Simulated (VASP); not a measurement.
# SiO2: convergence with the number of MPI ranks and speed settings, part 3 of 4

A convergence test on SiO2: the number of MPI ranks and speed settings. The series runs use r2SCAN. The start is a cell from a database of measured crystal structures.

VASP 6.6.1; r2SCAN; plane waves and PAW (Si, O).

So far. Step 12 (Speed settings: KPAR = 8, NCORE = 1): Against the first of the series the energy stays within 0.01 meV an atom; the pressure moves by -0.01 GPa, after 13 cycles in 91 s.

## (13) Speed settings: LREAL = Auto

Input file INCAR:

```
SYSTEM = SiO2
PREC = Accurate
ENCUT = 520
EDIFF = 1E-06
NELM = 100
ISMEAR = -1
SIGMA = 0.05
LREAL = Auto
ALGO = Normal
METAGGA = R2SCAN
LASPH = .TRUE.
NBANDS = 33
LORBIT = 11
LWAVE = .FALSE.
LCHARG = .FALSE.
KPAR = 8
ISIF = 2
```

Input file POSCAR:

```
SiO2
1.0
    4.9163600000      0.0000000000      0.0000000000
   -2.4581800000      4.2576926541      0.0000000000
    0.0000000000      0.0000000000      5.4084000000
Si O
3 6
Direct
    0.4697300000      0.0000000000      0.6666666667
    0.0000000000      0.4697300000      0.3333333333
    0.5302700000      0.5302700000      0.0000000000
    0.4135400000      0.2675800000      0.7855800000
    0.7324200000      0.1459600000      0.4522466667
    0.8540400000      0.5864600000      0.1189133333
    0.2675800000      0.4135400000      0.2144200000
    0.1459600000      0.7324200000      0.5477533333
    0.5864600000      0.8540400000      0.8810866667
```

Input file KPOINTS:

```
Automatic mesh
0
Gamma
6 6 5
0 0 0
```

Potentials, in the order of the species: Si and O (PBE family, release 64).

Started as:

```console
mpirun -np 8 vasp_std
```

Log:

```text
[... set-up lines as in an earlier step ...]
 entering main loop
       N       E                     dE             d eps       ncg     rms          rms(c)
DAV:   1     0.253505015735E+03    0.25351E+03   -0.25960E+04  1782   0.138E+03
DAV:   2    -0.947140900158E+02   -0.34822E+03   -0.33494E+03  2279   0.316E+02
DAV:   3    -0.112970227409E+03   -0.18256E+02   -0.18184E+02  2242   0.764E+01
DAV:   4    -0.113159617098E+03   -0.18939E+00   -0.18920E+00  2220   0.874E+00
[...]
DAV:  11    -0.894282901129E+02   -0.40152E-03   -0.39033E-04  2092   0.145E-01    0.440E-02
DAV:  12    -0.894282830388E+02    0.70741E-05   -0.15710E-05  2236   0.268E-02    0.218E-02
DAV:  13    -0.894282825082E+02    0.53061E-06   -0.43685E-06  1988   0.124E-02
   1 F= -.89428283E+02 E0= -.89428283E+02  d E =-.724383E-10
```

It took 2.2 min on 8 MPI ranks of AMD EPYC 7R43, shared host; peak memory 2.1 GiB.

From OUTCAR (step 13):

```text
  Total        1.1826849      1.1826849      1.1391028      0.0000000      0.0000000      0.0000000
  in kB       16.7375863     16.7375863     16.1208048      0.0000000      0.0000000      0.0000000
  external PRESSURE =      16.5319924 kB  Pullay stress =       0.0000000 kB

 POSITION                                       TOTAL-FORCE (eV/Angst)
 -----------------------------------------------------------------------------------
      2.30936      0.00000      3.60560         0.014421      0.000000      0.000000
     -1.15468      1.99997      1.80280        -0.007211      0.012489      0.000000
      1.30350      2.25773      0.00000        -0.007211     -0.012489      0.000000
      1.37535      1.13927      4.24873        -0.088177      0.042114     -0.019571
      3.24204      0.62145      2.44593         0.007616     -0.097421     -0.019571
      2.75714      2.49697      0.64313         0.080560      0.055306     -0.019571
      0.29896      1.76073      1.15967         0.080560     -0.055306      0.019571
     -1.08283      3.11842      2.96247        -0.088177     -0.042114      0.019571
      0.78386      3.63624      4.76527         0.007616      0.097421      0.019571
 -----------------------------------------------------------------------------------
    total drift:                               -0.000029     -0.000049      0.000000

  FREE ENERGIE OF THE ION-ELECTRON SYSTEM (eV)
  ---------------------------------------------------
  free  energy   TOTEN  =       -89.4282825082 eV

  energy  without entropy=      -89.4282825081  energy(sigma->0) =      -89.42828251

[... 2 parts as in an earlier step ...]

[... 1 further part left out ...]
[key lines of the parts left out:]
E-fermi :   1.7505
```

Against the first of the series the energy moves by -0.41 meV an atom and the pressure by -0.01 GPa, after 13 cycles in 2.2 min.

## (14) Speed settings: NSIM = 1

INCAR: that of step 13 with these lines changed.

```diff
@@ -7,3 +7,3 @@
 SIGMA = 0.05
-LREAL = Auto
+LREAL = .FALSE.
 ALGO = Normal
@@ -17 +17,2 @@
 ISIF = 2
+NSIM = 1
```

POSCAR is that of step 13.

KPOINTS is that of step 13.

Started as:

```console
mpirun -np 8 vasp_std
```

Log:

```text
[... set-up lines as in an earlier step ...]
 entering main loop
       N       E                     dE             d eps       ncg     rms          rms(c)
DAV:   1     0.270854875943E+03    0.27085E+03   -0.25787E+04  1816   0.138E+03
DAV:   2    -0.893414069390E+02   -0.36020E+03   -0.34626E+03  2088   0.331E+02
DAV:   3    -0.112832292971E+03   -0.23491E+02   -0.23358E+02  2168   0.867E+01
DAV:   4    -0.113152655011E+03   -0.32036E+00   -0.31935E+00  2195   0.109E+01
[...]
DAV:  11    -0.894245590947E+02   -0.39946E-03   -0.39564E-04  1932   0.145E-01    0.478E-02
DAV:  12    -0.894245489396E+02    0.10155E-04   -0.19528E-05  2222   0.291E-02    0.224E-02
DAV:  13    -0.894245481930E+02    0.74658E-06   -0.56839E-06  1934   0.138E-02
   1 F= -.89424548E+02 E0= -.89424548E+02  d E =-.723957E-10
```

It took 91 s on 8 MPI ranks; peak memory 2 GiB; 12 min of CPU time.

From OUTCAR (step 14):

```text
  Total        1.1787215      1.1787215      1.1383697      0.0000000      0.0000000      0.0000000
  in kB       16.6814966     16.6814966     16.1104296      0.0000000      0.0000000      0.0000000
  external PRESSURE =      16.4911409 kB  Pullay stress =       0.0000000 kB

 POSITION                                       TOTAL-FORCE (eV/Angst)
 -----------------------------------------------------------------------------------
      2.30936      0.00000      3.60560         0.015953     -0.000000     -0.000000
     -1.15468      1.99997      1.80280        -0.007977      0.013816     -0.000000
      1.30350      2.25773      0.00000        -0.007977     -0.013816     -0.000000
      1.37535      1.13927      4.24873        -0.090341      0.040639     -0.019063
      3.24204      0.62145      2.44593         0.009976     -0.098557     -0.019063
      2.75714      2.49697      0.64313         0.080365      0.057918     -0.019063
      0.29896      1.76073      1.15967         0.080365     -0.057918      0.019063
     -1.08283      3.11842      2.96247        -0.090341     -0.040639      0.019063
      0.78386      3.63624      4.76527         0.009976      0.098557      0.019063
 -----------------------------------------------------------------------------------
    total drift:                               -0.000029     -0.000049      0.000000

  FREE ENERGIE OF THE ION-ELECTRON SYSTEM (eV)
  ---------------------------------------------------
  free  energy   TOTEN  =       -89.4245481930 eV

  energy  without entropy=      -89.4245481929  energy(sigma->0) =      -89.42454819

[... 2 parts as in an earlier step ...]

[... 1 further part left out ...]
[key lines of the parts left out:]
E-fermi :   1.7506
```

Against the first of the series the energy stays within 0.01 meV an atom; the pressure moves by -0.01 GPa, after 13 cycles in 91 s.

## (15) Speed settings: NSIM = 8

INCAR: that of step 14 with these lines changed.

```diff
@@ -17,2 +17,2 @@
 ISIF = 2
-NSIM = 1
+NSIM = 8
```

POSCAR is that of step 14.

KPOINTS is that of step 14.

Started as:

```console
mpirun -np 8 vasp_std
```

Log:

```text
[... set-up lines as in an earlier step ...]
 entering main loop
       N       E                     dE             d eps       ncg     rms          rms(c)
DAV:   1     0.223197635324E+03    0.22320E+03   -0.27279E+04  1782   0.138E+03
DAV:   2    -0.100764913208E+03   -0.32396E+03   -0.31926E+03  2247   0.298E+02
DAV:   3    -0.113077267682E+03   -0.12312E+02   -0.12295E+02  2485   0.670E+01
DAV:   4    -0.113157798729E+03   -0.80531E-01   -0.80513E-01  2492   0.561E+00
[...]
DAV:  11    -0.894245493046E+02   -0.33877E-03   -0.28869E-04  2090   0.126E-01    0.313E-02
DAV:  12    -0.894245481855E+02    0.11191E-05   -0.13721E-05  2652   0.218E-02    0.111E-02
DAV:  13    -0.894245483855E+02   -0.20000E-06   -0.10271E-06  1963   0.716E-03
   1 F= -.89424548E+02 E0= -.89424548E+02  d E =-.721786E-10
```

It took 2.1 min on 8 MPI ranks; peak memory 2.3 GiB.

Parts of OUTCAR (step 15):

```text
  Total        1.1845495      1.1845495      1.1442844      0.0000000      0.0000000      0.0000000
  in kB       16.7639748     16.7639748     16.1941359      0.0000000      0.0000000      0.0000000
  external PRESSURE =      16.5740285 kB  Pullay stress =       0.0000000 kB

 POSITION                                       TOTAL-FORCE (eV/Angst)
 -----------------------------------------------------------------------------------
      2.30936      0.00000      3.60560         0.015965     -0.000000      0.000000
     -1.15468      1.99997      1.80280        -0.007982      0.013826      0.000000
      1.30350      2.25773      0.00000        -0.007982     -0.013826      0.000000
      1.37535      1.13927      4.24873        -0.089740      0.040729     -0.018767
      3.24204      0.62145      2.44593         0.009598     -0.098082     -0.018767
      2.75714      2.49697      0.64313         0.080142      0.057353     -0.018767
      0.29896      1.76073      1.15967         0.080142     -0.057353      0.018767
     -1.08283      3.11842      2.96247        -0.089740     -0.040729      0.018767
      0.78386      3.63624      4.76527         0.009598      0.098082      0.018767
 -----------------------------------------------------------------------------------
    total drift:                               -0.000029     -0.000049      0.000000

  FREE ENERGIE OF THE ION-ELECTRON SYSTEM (eV)
  ---------------------------------------------------
  free  energy   TOTEN  =       -89.4245483855 eV

  energy  without entropy=      -89.4245483854  energy(sigma->0) =      -89.42454839

[... 2 parts as in an earlier step ...]

[... 1 further part left out ...]
[key lines of the parts left out:]
E-fermi :   1.7506
```

Against the first of the series the energy stays within 0.01 meV an atom and the pressure within 0.01 GPa, after 13 cycles in 2.1 min.

## (16) Speed settings: ALGO = Fast

INCAR: that of step 15 with these lines changed.

```diff
@@ -8,3 +8,3 @@
 LREAL = .FALSE.
-ALGO = Normal
+ALGO = Fast
 METAGGA = R2SCAN
@@ -17,2 +17 @@
 ISIF = 2
-NSIM = 8
```

POSCAR is that of step 15.

KPOINTS is that of step 15.

Started as:

```console
mpirun -np 8 vasp_std
```

Log:

```text
[... set-up lines as in an earlier step ...]
 entering main loop
       N       E                     dE             d eps       ncg     rms          rms(c)
[... 5 cycles as in an earlier step ...]
RMM:   6    -0.888137466029E+02    0.24345E+02   -0.19282E+01  1788   0.212E+01    0.137E+01
RMM:   7    -0.893814309881E+02   -0.56768E+00   -0.68995E+00  2120   0.137E+01    0.595E+00
RMM:   8    -0.894898405066E+02   -0.10841E+00   -0.12013E+00  1866   0.681E+00    0.175E+00
RMM:   9    -0.894203937999E+02    0.69447E-01   -0.22571E-01  2236   0.256E+00    0.409E-01
[...]
RMM:  14    -0.894245539063E+02   -0.14318E-05   -0.36351E-05  2397   0.275E-02    0.176E-02
RMM:  15    -0.894245478867E+02    0.60195E-05   -0.11238E-05  2253   0.184E-02    0.820E-03
RMM:  16    -0.894245477733E+02    0.11345E-06   -0.76766E-06  2214   0.148E-02
   1 F= -.89424548E+02 E0= -.89424548E+02  d E =-.348602E-10
```

It took 3.4 min on 8 MPI ranks; peak memory 2.2 GiB; 27 min of CPU time.

Parts of OUTCAR (step 16):

```text
  Total        1.1835579      1.1835579      1.1429835     -0.0000000      0.0000000      0.0000000
  in kB       16.7499417     16.7499417     16.1757252     -0.0000000      0.0000000      0.0000000
  external PRESSURE =      16.5585362 kB  Pullay stress =       0.0000000 kB

 POSITION                                       TOTAL-FORCE (eV/Angst)
 -----------------------------------------------------------------------------------
      2.30936      0.00000      3.60560         0.015864      0.000000      0.000000
     -1.15468      1.99997      1.80280        -0.007932      0.013739      0.000000
      1.30350      2.25773      0.00000        -0.007932     -0.013739      0.000000
      1.37535      1.13927      4.24873        -0.090080      0.040902     -0.019070
      3.24204      0.62145      2.44593         0.009618     -0.098463     -0.019070
      2.75714      2.49697      0.64313         0.080462      0.057561     -0.019070
      0.29896      1.76073      1.15967         0.080462     -0.057561      0.019070
     -1.08283      3.11842      2.96247        -0.090080     -0.040902      0.019070
      0.78386      3.63624      4.76527         0.009618      0.098463      0.019070
 -----------------------------------------------------------------------------------
    total drift:                               -0.000029     -0.000049      0.000000

  FREE ENERGIE OF THE ION-ELECTRON SYSTEM (eV)
  ---------------------------------------------------
  free  energy   TOTEN  =       -89.4245477733 eV

  energy  without entropy=      -89.4245477733  energy(sigma->0) =      -89.42454777

[... 2 parts as in an earlier step ...]

[... 1 further part left out ...]
[key lines of the parts left out:]
E-fermi :   1.7886
```

Against the first of the series the energy stays within 0.01 meV an atom and the pressure within 0.01 GPa, after 16 cycles in 3.4 min.

## (17) Speed settings: ISYM = 0

INCAR: that of step 16 with these lines changed.

```diff
@@ -8,3 +8,3 @@
 LREAL = .FALSE.
-ALGO = Fast
+ALGO = Normal
 METAGGA = R2SCAN
@@ -17 +17,2 @@
 ISIF = 2
+ISYM = 0
```

POSCAR is that of step 16.

KPOINTS is that of step 16.

Started as:

```console
mpirun -np 8 vasp_std
```

Log:

```text
[... set-up lines as in an earlier step ...]
 entering main loop
       N       E                     dE             d eps       ncg     rms          rms(c)
DAV:   1     0.257228044121E+03    0.25723E+03   -0.25903E+04  6072   0.138E+03
DAV:   2    -0.942867950956E+02   -0.35151E+03   -0.34009E+03  7827   0.316E+02
DAV:   3    -0.112961745685E+03   -0.18675E+02   -0.18598E+02  7648   0.773E+01
DAV:   4    -0.113155851477E+03   -0.19411E+00   -0.19394E+00  7584   0.885E+00
[...]
DAV:  11    -0.894245556253E+02   -0.39951E-03   -0.38779E-04  7143   0.145E-01    0.435E-02
DAV:  12    -0.894245486581E+02    0.69671E-05   -0.15928E-05  7608   0.269E-02    0.212E-02
DAV:  13    -0.894245482754E+02    0.38273E-06   -0.39846E-06  6759   0.119E-02
   1 F= -.89424548E+02 E0= -.89424548E+02  d E =-.723527E-10
```

The job ended after 4.5 min (8 MPI ranks; peak memory 3.1 GiB).

Parts of OUTCAR (step 17):

```text
  Total        1.1817369      1.1817610      1.1414397     -0.0000053      0.0000616      0.0000223
  in kB       16.7241709     16.7245110     16.1538775     -0.0000755      0.0008722      0.0003151
  external PRESSURE =      16.5341865 kB  Pullay stress =       0.0000000 kB

 POSITION                                       TOTAL-FORCE (eV/Angst)
 -----------------------------------------------------------------------------------
      2.30936      0.00000      3.60560         0.015956      0.000002     -0.000013
     -1.15468      1.99997      1.80280        -0.007967      0.013814      0.000009
      1.30350      2.25773      0.00000        -0.007987     -0.013827      0.000005
      1.37535      1.13927      4.24873        -0.090224      0.040526     -0.019464
      3.24204      0.62145      2.44593         0.009989     -0.098461     -0.018583
      2.75714      2.49697      0.64313         0.080506      0.057786     -0.019024
      0.29896      1.76073      1.15967         0.080205     -0.057862      0.019454
     -1.08283      3.11842      2.96247        -0.090270     -0.040586      0.018591
      0.78386      3.63624      4.76527         0.009792      0.098608      0.019025
 -----------------------------------------------------------------------------------
    total drift:                               -0.000133     -0.000207      0.000005

  FREE ENERGIE OF THE ION-ELECTRON SYSTEM (eV)
  ---------------------------------------------------
  free  energy   TOTEN  =       -89.4245482754 eV

  energy  without entropy=      -89.4245482753  energy(sigma->0) =      -89.42454828

[... 1 part as in an earlier step ...]

[... 2 further parts left out ...]
[key lines of the parts left out:]
E-fermi :   1.7506
```

Against the first of the series the energy stays within 0.01 meV an atom; the pressure moves by -0.01 GPa, after 13 cycles in 4.5 min.

(Part 3 of 4 ends here.)

[Lines on the potential files, build, host, timing and source positions are cut from VASP's logs without a mark.]

[Logs are printed without paths, hosts, clocks, repeated set-up lines and the standing remarks that a program may print on its own settings, such as how far it seeks lower states.]

[Hosts, paths, dates, database ids (printed as entryN), source tags and the programs' standing remarks are cut or masked in the printed files.]

[A measured line is paired with the nearest computed mode of its activity, which favours agreement.]

[In band tables of VASP the shares of atoms and orbitals are scaled to a sum of 1 inside the atoms' spheres.]
